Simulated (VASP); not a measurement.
# AlAs: dielectric tensor by level

Wanted: eps infinity of AlAs, and its cost. The cell is of the zinc-blende type, one of the forms listed for this formula. The start is a cell from a database of measured crystal structures.

Main program and level: VASP 6.6.1; LDA; plane waves and PAW (As, Al), in the first sound run; inputs show where later runs differ.

## 1. The starting structure

It takes space group F-43m (No. 216, cubic). Conventional cell: a = 5.661 Å, b = 5.661 Å, c = 5.661 Å, α = 90.00°, β = 90.00°, γ = 90.00°. Nearest to As lie 4 Al at 2.45 Å. Nearest to Al lie 4 As at 2.45 Å. Farther neighbours are not listed.

## 2. Ground state

Linear response needs an insulator, so the gap is checked first.

Input file INCAR:

```
SYSTEM = AlAs
PREC = Accurate
ENCUT = 400
EDIFF = 1E-07
NELM = 100
ISMEAR = 0
SIGMA = 0.01
LREAL = .FALSE.
ALGO = Normal
GGA = CA
NBANDS = 10
LORBIT = 11
LWAVE = .FALSE.
LCHARG = .FALSE.
KPAR = 4
```

Input file POSCAR:

```
AlAs
1.0
    0.0000000000      2.8304000000      2.8304000000
    2.8304000000      0.0000000000      2.8304000000
    2.8304000000      2.8304000000      0.0000000000
As Al
1 1
Direct
    0.7500000000      0.7500000000      0.7500000000
    0.0000000000      0.0000000000      0.0000000000
```

Input file KPOINTS:

```
Automatic mesh
0
Gamma
9 9 9
0 0 0
```

PAW data sets: As and Al (PBE family, release 64).

The run is started by

```
$ mpirun -np 4 vasp_std
```

The log of the run:

```text
[banner, memory and clock lines left out]
running    4 mpi-ranks, on    1 nodes
 distrk:  each k-point on    1 cores,    4 groups
 distr:  one band on    1 cores,    1 groups

 POSCAR found type information on POSCAR AsAl
 POSCAR found :  2 types and       2 ions
|                                                                             |
|               ----> ADVICE to this user running VASP <----                  |
|                                                                             |
|     You enforced a specific xc type in the INCAR file but a different       |
|     [... a line on the potential file left out ...]
|     I HOPE YOU KNOW WHAT YOU ARE DOING!                                     |
|                                                                             |

 LDA part: xc-table for (Slater(with rela. corr.)+CA(PZ))
 , standard interpolation
 POSCAR, INCAR and KPOINTS ok, starting setup
 FFT: planning ... GRIDC
 FFT: planning ... GRID_SOFT
 FFT: planning ... GRID
 WAVECAR not read
 entering main loop
       N       E                     dE             d eps       ncg     rms          rms(c)
DAV:   1     0.924260701519E+01    0.92426E+01   -0.26115E+03   716   0.477E+02
DAV:   2    -0.101202907692E+02   -0.19363E+02   -0.18358E+02   952   0.794E+01
DAV:   3    -0.108349008429E+02   -0.71461E+00   -0.71367E+00   852   0.160E+01
DAV:   4    -0.108402935954E+02   -0.53928E-02   -0.53924E-02   824   0.170E+00
DAV:   5    -0.108403893307E+02   -0.95735E-04   -0.95735E-04   848   0.214E-01    0.316E+00
DAV:   6    -0.105708101492E+02    0.26958E+00   -0.45754E-01   766   0.260E+00    0.178E+00
DAV:   7    -0.105128524960E+02    0.57958E-01   -0.19760E-01   804   0.182E+00    0.659E-01
DAV:   8    -0.105093022574E+02    0.35502E-02   -0.13631E-02   756   0.574E-01    0.811E-02
DAV:   9    -0.105092595125E+02    0.42745E-04   -0.74497E-04   778   0.147E-01    0.397E-02
DAV:  10    -0.105092720914E+02   -0.12579E-04   -0.34931E-05   790   0.330E-02    0.100E-02
DAV:  11    -0.105092732858E+02   -0.11943E-05   -0.29404E-06   852   0.942E-03    0.580E-03
DAV:  12    -0.105092729650E+02    0.32083E-06   -0.14059E-06   768   0.484E-03    0.980E-04
DAV:  13    -0.105092729694E+02   -0.44604E-08   -0.39218E-08   424   0.136E-03
   1 F= -.10509273E+02 E0= -.10509273E+02  d E =-.100453E-52
```

Wall time 4.8 s (4 MPI ranks of Intel Xeon Platinum 8259CL at 2.50GHz (Skylake/Cascade Lake), shared host); peak memory 0.53 GiB.

The logs omit lines about the potential files and the build; timing stands in the text.

OUTCAR, selected parts (step 2):

```text
ion  position               nearest neighbor table
   1  0.750  0.750  0.750-   2 2.45   2 2.45   2 2.45   2 2.45
   2  0.000  0.000  0.000-   1 2.45   1 2.45   1 2.45   1 2.45

  LATTYP: Found a face centered cubic cell.
 ALAT       =     5.6608000000

 Subroutine GETGRP returns: Found 24 space group operations
 (whereof 24 operations were pure point group operations)

The static configuration has the point symmetry T_d .

 Found     35 irreducible k-points:

   k-points           NKPTS =     35   k-points in BZ     NKDIM =     35   number of bands    NBANDS=     10

   dimension x,y,z NGX =    28 NGY =   28 NGZ =   28
   dimension x,y,z NGXF=    56 NGYF=   56 NGZF=   56

   ENCUT  =  400.0 eV  29.40 Ry    5.42 a.u.   6.53  6.53  6.53*2*pi/ulx,y,z

   NELECT =       8.0000    total number of electrons

 k-points in reciprocal lattice and weights: Automatic mesh
   0.00000000  0.00000000  0.00000000       0.001
   0.11111111  0.00000000  0.00000000       0.011
   0.22222222  0.00000000  0.00000000       0.011
   0.33333333  0.00000000  0.00000000       0.011
   0.44444444  0.00000000  0.00000000       0.011
   0.11111111  0.11111111  0.00000000       0.008
   0.22222222  0.11111111  0.00000000       0.033
   0.33333333  0.11111111  0.00000000       0.033
   0.44444444  0.11111111  0.00000000       0.033
[...]
-0.33333333  0.44444444  0.11111111       0.033
  -0.33333333  0.44444444  0.22222222       0.033

 average (electrostatic) potential at core
       1 -49.3172       2 -75.7055

 E-fermi :   3.7736

 k-point     1 :       0.0000    0.0000    0.0000
  band No.  band energies     occupation
      1      -8.2297      2.00000
      2       3.6680      2.00000
      3       3.6680      2.00000
      4       3.6680      2.00000
      5       5.5657      0.00000
      6       7.9165      0.00000
      7       7.9165      0.00000
      8       7.9165      0.00000
      9      12.2975      0.00000
    ...

 k-point     2 :       0.1111    0.0000    0.0000
  band No.  band energies     occupation
      1      -8.1086      2.00000
      2       2.4341      2.00000
      3       3.5370      2.00000
      4       3.5370      2.00000
      5       6.2902      0.00000
      6       8.1473      0.00000
      7       8.1473      0.00000
      8       8.1778      0.00000
      9      12.1593      0.00000
    ...

 k-point     3 :       0.2222    0.0000    0.0000
  band No.  band energies     occupation
      1      -7.7657      2.00000
      2       0.6649      2.00000
      3       3.2584      2.00000
      4       3.2584      2.00000
      5       6.2600      0.00000
      6       8.5041      0.00000
      7       8.5041      0.00000
      8       9.5841      0.00000
      9      11.8600      0.00000
    ...

  Total       -0.1774924     -0.1774924     -0.1774924      0.0000000      0.0000000     -0.0000000
  in kB       -6.2707115     -6.2707115     -6.2707115      0.0000000      0.0000000     -0.0000000
  external PRESSURE =      -6.2707115 kB  Pullay stress =       0.0000000 kB

  energy-cutoff  :      400.00
  volume of cell :       45.35
      direct lattice vectors                 reciprocal lattice vectors
     0.000000000  2.830400000  2.830400000    -0.176653477  0.176653477  0.176653477
     2.830400000  0.000000000  2.830400000     0.176653477 -0.176653477  0.176653477
     2.830400000  2.830400000  0.000000000     0.176653477  0.176653477 -0.176653477

 POSITION                                       TOTAL-FORCE (eV/Angst)
 -----------------------------------------------------------------------------------
      4.24560      4.24560      4.24560        -0.000000     -0.000000     -0.000000
      0.00000      0.00000      0.00000         0.000000      0.000000      0.000000
 -----------------------------------------------------------------------------------
    total drift:                               -0.000000     -0.000000     -0.000000

  FREE ENERGIE OF THE ION-ELECTRON SYSTEM (eV)
  ---------------------------------------------------
  free  energy   TOTEN  =       -10.5092729694 eV

  energy  without entropy=      -10.5092729694  energy(sigma->0) =      -10.50927297

 total charge
# of ion       s       p       d       tot
------------------------------------------
    1        1.205   1.687   0.024   2.916
    2        0.399   0.369   0.000   0.768
--------------------------------------------------
tot          1.604   2.056   0.024   3.685

[... 3 further parts left out ...]
```

The gap is read on the k-mesh alone, so it is an upper bound where the band edges lie off the mesh. The PAW data sets were made with PBE, though LDA sets exist; this is a small mismatch.

Numbers from this step:

```yaml
free_energy_toten: -10.51 eV
fermi_energy: 3.774 eV
pressure: -0.6271 GPa
gap_on_the_k_mesh: 1.401 eV
least_direct_gap_on_the_k_mesh: 1.898 eV
```

The cell has a gap of 1.40 eV on this mesh. Spin-orbit coupling is left out, which can shift or reorder these edges.

(Part 1 of 4 ends here.)

[Lines on the potential files, build, host, timing and source positions are cut from VASP's logs without a mark.]

[Logs are printed without paths, hosts, clocks, repeated set-up lines and the standing remarks that a program may print on its own settings, such as how far it seeks lower states.]

[Hosts, paths, dates, database ids (printed as entryN), source tags and the programs' standing remarks are cut or masked in the printed files.]
